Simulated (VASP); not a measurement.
# TlBr (Pm-3m) in VASP: single point with PBEsol

Aim: the single point of TlBr with PBEsol.

All numbers are computed with VASP 6.6.1; they aren't measurements. Logs are shortened: lines on timing, memory, paths and dates and some standing lists are left out, and cuts for length are marked.

## (1) The cell of the first run

The structure is cubic, space group Pm-3m (No. 221). The conventional cell has a = 3.915 Å, b = 3.915 Å, c = 3.915 Å, α = 90.00°, β = 90.00°, γ = 90.00°. Within 4.5 Å of Tl (site symmetry m-3m) lie 8 Br at 3.39 Å and 6 Tl at 3.92 Å. Within 4.5 Å of Br (site symmetry m-3m) lie 8 Tl at 3.39 Å and 6 Br at 3.92 Å.

## (2) Single point, PBEsol

INCAR reads:

```
  PREC = Accurate
  ENCUT = 500
  EDIFF = 1E-6
  ISMEAR = 0
  SIGMA = 0.01
  LREAL = F
  LASPH = T
  NELM = 120
  ALGO = Normal
  ISIF = 2
  LWAVE = F
  LCHARG = T
  GGA = PS
  LELF = T
  LVHAR = T
  NBANDS = 17
  GGA_COMPAT = F
```

KPOINTS reads:

```
regular mesh
0
Gamma
  6 6 6
```

POSCAR reads:

```
TlBr
1.0
    3.9150031928      0.0000000000      0.0000000000
    0.0000000000      3.9150031928      0.0000000000
    0.0000000000      0.0000000000      3.9150031928
Tl Br
1 1
Direct
    0.0000000000      0.0000000000      0.0000000000
    0.5000000000      0.5000000000      0.5000000000
```

Potentials or basis: VASP PAW PBE potentials, release 64 (Tl_d, Br).

Command:

```
$ cat potpaw_PBE.64/Tl_d/POTCAR potpaw_PBE.64/Br/POTCAR > POTCAR
$ mpirun -np 1 vasp_std > vasp.out
```

OUTCAR:

```text
PREC = Accurate
   ENCUT = 500
   EDIFF = 1E-6
   ISMEAR = 0
   LREAL = F
   LASPH = T
   NELM = 120
   ISIF = 2
   GGA = PS

 ion  position               nearest neighbor table
   1  0.000  0.000  0.000-   2 3.39   2 3.39   2 3.39   2 3.39   2 3.39   2 3.39   2 3.39   2 3.39

   2  0.500  0.500  0.500-   1 3.39   1 3.39   1 3.39   1 3.39   1 3.39   1 3.39   1 3.39   1 3.39

  LATTYP: Found a simple cubic cell.
 ALAT       =     3.9150031928

  Lattice vectors:

 A1 = (   3.9150031928,   0.0000000000,   0.0000000000)
 A2 = (   0.0000000000,   3.9150031928,   0.0000000000)
 A3 = (   0.0000000000,   0.0000000000,   3.9150031928)

Analysis of symmetry for initial positions (statically):
=====================================================================
 Subroutine PRICEL returns:
 Original cell was already a primitive cell.

 Routine SETGRP: Setting up the symmetry group for a
 simple cubic supercell.

 Subroutine GETGRP returns: Found 48 space group operations
 (whereof 48 operations were pure point group operations)
 out of a pool of 48 trial point group operations.

The static configuration has the point symmetry O_h .

Analysis of symmetry for dynamics (positions and initial velocities):
=====================================================================
 Subroutine PRICEL returns:
 Original cell was already a primitive cell.

 Routine SETGRP: Setting up the symmetry group for a
 simple cubic supercell.

 Subroutine GETGRP returns: Found 48 space group operations
 (whereof 48 operations were pure point group operations)
 out of a pool of 48 trial point group operations.

The dynamic configuration has the point symmetry O_h .

 Subroutine INISYM returns: Found 48 space group operations
 (whereof 48 operations are pure point group operations),
 and found     1 'primitive' translations

----------------------------------------------------------------------------------------

                                     Primitive cell

  volume of cell :      60.0062

  direct lattice vectors                    reciprocal lattice vectors
     3.915003193  0.000000000  0.000000000     0.255427633  0.000000000  0.000000000
     0.000000000  3.915003193  0.000000000     0.000000000  0.255427633  0.000000000
     0.000000000  0.000000000  3.915003193     0.000000000  0.000000000  0.255427633

  length of vectors
     3.915003193  3.915003193  3.915003193     0.255427633  0.255427633  0.255427633

  position of ions in fractional coordinates (direct lattice)
     0.000000000  0.000000000  0.000000000
     0.500000000  0.500000000  0.500000000

  ion indices of the primitive-cell ions
   primitive index   ion index
                 1           1
                 2           2

----------------------------------------------------------------------------------------

 KPOINTS: regular mesh

Automatic generation of k-mesh.
 Grid dimensions read from file:
 generate k-points for:    6    6    6

 Generating k-lattice:

  Cartesian coordinates                     Fractional coordinates (reciprocal lattice)
     0.042571272  0.000000000  0.000000000     0.166666667  0.000000000  0.000000000
     0.000000000  0.042571272  0.000000000     0.000000000  0.166666667  0.000000000
     0.000000000  0.000000000  0.042571272     0.000000000  0.000000000  0.166666667

  Length of vectors
     0.042571272  0.042571272  0.042571272

  Shift w.r.t. Gamma in fractional coordinates (k-lattice)
     0.000000000  0.000000000  0.000000000

 Subroutine IBZKPT returns following result:
 ===========================================

 Found     20 irreducible k-points:

 Following reciprocal coordinates:
            Coordinates               Weight
  0.000000  0.000000  0.000000      1.000000
  0.166667  0.000000  0.000000      6.000000
  0.333333  0.000000  0.000000      6.000000
  0.500000  0.000000  0.000000      3.000000
  0.166667  0.166667  0.000000     12.000000
  0.333333  0.166667  0.000000     24.000000
[... 12 lines left out ...]
  0.500000  0.500000  0.333333      6.000000
  0.500000  0.500000  0.500000      1.000000
   k-points           NKPTS =     20   k-points in BZ     NKDIM =     20   number of bands    NBANDS=     17
   number of dos      NEDOS =    301   number of ions     NIONS =      2
   total plane-waves  NPLWV =  27000
   dimension x,y,z NGX =    30 NGY =   30 NGZ =   30
   dimension x,y,z NGXF=    60 NGYF=   60 NGZF=   60
   ions per type =               1   1
   NGX,Y,Z   is equivalent  to a cutoff of  12.74, 12.74, 12.74 a.u.
   NGXF,Y,Z  is equivalent  to a cutoff of  25.48, 25.48, 25.48 a.u.
 SYSTEM =  unknown system
   PREC   = accura    normal or accurate (medium, high low for compatibility)
   ISTART =      0    job   : 0-new  1-cont  2-samecut
   ICHARG =      2    charge: 1-file 2-atom 10-const
   ISPIN  =      1    spin polarized calculation?
   LNONCOLLINEAR =      F non collinear calculations
   LSORBIT =      F    spin-orbit coupling
   LASPH  =      T    aspherical Exc in radial PAW
   ENCUT  =  500.0 eV  36.75 Ry    6.06 a.u.   7.14  7.14  7.14*2*pi/ulx,y,z
   NELM   =    120;   NELMIN=  2; NELMDL= -5     # of ELM steps
   EDIFF  = 0.1E-05   stopping-criterion for ELM
   LREAL  =      F    real-space projection
   EDIFFG = 0.1E-04   stopping-criterion for IOM
   NSW    =      0    number of steps for IOM
   IBRION =     -1    ionic relax: 0-MD 1-quasi-New 2-CG
   NFREE  =      0    steps in history (QN), initial steepest desc. (CG)
   ISIF   =      2    stress and relaxation
   ISYM   =      2    0-nonsym 1-usesym 2-fastsym
   POTIM  = 0.5000    time-step for ionic-motion
   TEBEG  =    0.0;   TEEND  =   0.0 temperature during run
   PSTRESS=    0.0 pullay stress
   NELECT =      20.0000    total number of electrons
   NUPDOWN=      -1.0000    fix difference up-down
   EMIN   =  10.00;   EMAX   =-10.00  energy-range for DOS
   EFERMI =   0.00;   METHOD = LEGACY
   ISMEAR =     0;   SIGMA  =   0.01  broadening in eV -4-tet -1-fermi 0-gaus
   EFERMI_NEDOS =   21; number of points for ismear=-14 and -15
   IALGO  =     38    algorithm
   IMIX   =      4    mixing-type and parameters
     AMIX     =   0.40;   BMIX     =  1.00
     AMIX_MAG =   1.60;   BMIX_MAG =  1.00
  volume/ion in A,a.u.               =      30.00       202.47
  Fermi-wavevector in a.u.,A,eV,Ry     =   1.135061  2.144955 17.529263  1.288365
  Thomas-Fermi vector in A             =   2.271766
   LORBIT       =      0    0 simple, 1 ext, 2 COOP (PROOUT), +10 PAW based schemes
   GGA     = PS    functional components
   LHFCALC =     F    Hartree Fock is set to
   AEXX    =    0.0000 exact exchange contribution
   IVDW    =     0    specifies the selected vdW correction
   LEPSILON=     F    determine dielectric tensor
   LRPA    =     F    only Hartree local field effects (RPA)
 non-spin polarized calculation
 Gauss-broadening in eV      SIGMA  =   0.01
  energy-cutoff  :      500.00
  volume of cell :       60.01
 maximum number of plane-waves:      1568
 NGX is ok and might be reduce to    30
   NGX = 15   NGY = 15   NGZ = 15

 number of electron      19.9999996 magnetization

 Free energy of the ion-electron system (eV)
  ---------------------------------------------------
  ext. energy  EPLUGINS =         0.00000000
  ---------------------------------------------------
  free energy    TOTEN  =        -6.03071328 eV

  energy without entropy =       -6.03071328  energy(sigma->0) =       -6.03071328

 E-fermi :   2.9331     XC(G=0):  -9.4188

 val. band max:        2.8018257160   @ k =   0.5000   0.0000   0.0000
 cond. band min:       4.3942850986   @ k =   0.5000   0.0000   0.0000
 fundamental gap:      1.5924593827
 Fermi energy:         2.9330758458

 k-point     1 :       0.0000    0.0000    0.0000
  band No.  band energies     occupation
      1     -11.2646      2.00000
      2      -7.3746      2.00000
      3      -7.3746      2.00000
      4      -7.1675      2.00000
      5      -7.1675      2.00000
      6      -7.1675      2.00000
[... 9 lines left out ...]
     16      14.2694      0.00000
     17      16.2673      0.00000

 k-point     2 :       0.1667    0.0000    0.0000
  band No.  band energies     occupation
      1     -11.1977      2.00000
      2      -7.3713      2.00000
      3      -7.3362      2.00000
      4      -7.1864      2.00000
      5      -7.1864      2.00000
      6      -7.1658      2.00000
[... 9 lines left out ...]
     16      15.6624      0.00000
     17      15.7750      0.00000

 k-point     3 :       0.3333    0.0000    0.0000
  band No.  band energies     occupation
      1     -11.0562      2.00000
      2      -7.3646      2.00000
      3      -7.2632      2.00000
      4      -7.2238      2.00000
      5      -7.2238      2.00000
      6      -7.1625      2.00000
[... 9 lines left out ...]
     16      13.9126      0.00000
     17      16.2934      0.00000

 k-point     4 :       0.5000    0.0000    0.0000
  band No.  band energies     occupation
      1     -10.9810      2.00000
      2      -7.3613      2.00000
      3      -7.2423      2.00000
      4      -7.2423      2.00000
      5      -7.2292      2.00000
      6      -7.1608      2.00000
[... 9 lines left out ...]
     16      16.1815      0.00000
     17      16.3010      0.00000
[... 263 lines left out ...]
      1     -10.7367      2.00000
      2      -7.3126      2.00000
      3      -7.2840      2.00000
      4      -7.2395      2.00000
      5      -7.1684      2.00000
      6      -7.1247      2.00000
[... 9 lines left out ...]
     16      14.6937      0.00000
     17      18.9024      0.00000

 k-point    19 :       0.5000    0.5000    0.3333
  band No.  band energies     occupation
      1     -10.6851      2.00000
      2      -7.3088      2.00000
      3      -7.3088      2.00000
      4      -7.2913      2.00000
      5      -7.1459      2.00000
      6      -7.0990      2.00000
[... 9 lines left out ...]
     16      15.2232      0.00000
     17      19.4218      0.00000

 k-point    20 :       0.5000    0.5000    0.5000
  band No.  band energies     occupation
      1     -10.6262      2.00000
      2      -7.3371      2.00000
      3      -7.3371      2.00000
      4      -7.3371      2.00000
      5      -7.0982      2.00000
      6      -7.0982      2.00000
[... 9 lines left out ...]
     16      15.7525      0.00000
     17      19.5915      0.00000

------------------------ aborting loop because EDIFF is reached ----------------------------------------

  FORCE on cell =-STRESS in cart. coord.  units (eV):
  Direction    XX          YY          ZZ          XY          YZ          ZX
  --------------------------------------------------------------------------------------
  -------------------------------------------------------------------------------------
  Total       -0.0088214     -0.0088214     -0.0088214      0.0000000      0.0000000     -0.0000000
  in kB       -0.2355330     -0.2355330     -0.2355330      0.0000000      0.0000000     -0.0000000
  external PRESSURE =      -0.2355330 kB  Pullay stress =       0.0000000 kB

 VOLUME and BASIS-vectors are now :
 -----------------------------------------------------------------------------
  energy-cutoff  :      500.00
  volume of cell :       60.01
      direct lattice vectors                 reciprocal lattice vectors
     3.915003193  0.000000000  0.000000000     0.255427633  0.000000000  0.000000000
     0.000000000  3.915003193  0.000000000     0.000000000  0.255427633  0.000000000
     0.000000000  0.000000000  3.915003193     0.000000000  0.000000000  0.255427633

 POSITION                                       TOTAL-FORCE (eV/Angst)
 -----------------------------------------------------------------------------------
      0.00000      0.00000      0.00000         0.000000      0.000000      0.000000
      1.95750      1.95750      1.95750         0.000000      0.000000      0.000000
 -----------------------------------------------------------------------------------
    total drift:                               -0.000000     -0.000000     -0.000000

  FREE ENERGIE OF THE ION-ELECTRON SYSTEM (eV)
  ---------------------------------------------------
  free  energy   TOTEN  =        -6.0307132774 eV

  energy  without entropy=       -6.0307132774  energy(sigma->0) =       -6.03071328
```

Wall time 10 s (1 thread of AMD EPYC 9R45 (Zen 5), shared host); peak memory 0.15 GiB.

What came out:

| Quantity | Value |
| --- | --- |
| Free energy | -6.0307 eV |
| Pressure | 0.0 GPa |
| Band gap on the k mesh | 1.59 eV, direct |

Levels at points of the mesh, in eV from the valence-band top:
| k point | band 6 | band 7 | band 8 | band 9 | band 10 | band 11 | band 12 | band 13 | band 14 | band 15 |
| --- | --- | --- | --- | --- | --- | --- | --- | --- | --- | --- |
| (0.00, 0.00, 0.00) | -9.97 | -4.84 | -1.54 | -1.54 | -1.54 | 6.72 | 6.72 | 7.33 | 7.33 | 7.33 |
| (0.50, 0.00, 0.00) | -9.96 | -5.92 | -0.97 | -0.97 | 0.00 | 1.59 | 5.66 | 5.66 | 7.67 | 10.29 |
| (0.50, 0.50, 0.00) | -9.90 | -3.91 | -3.34 | -3.34 | -0.89 | 4.84 | 4.84 | 7.47 | 7.50 | 10.39 |
| (0.50, 0.50, 0.50) | -9.90 | -2.78 | -2.20 | -2.20 | -2.20 | 1.81 | 1.81 | 1.81 | 12.95 | 12.95 |

Caveat: the PAW data sets were made with another functional, which shifts forces and pressure a little; spin-orbit coupling is left out, which moves the levels of the heavy elements. A k mesh can miss the band edges.
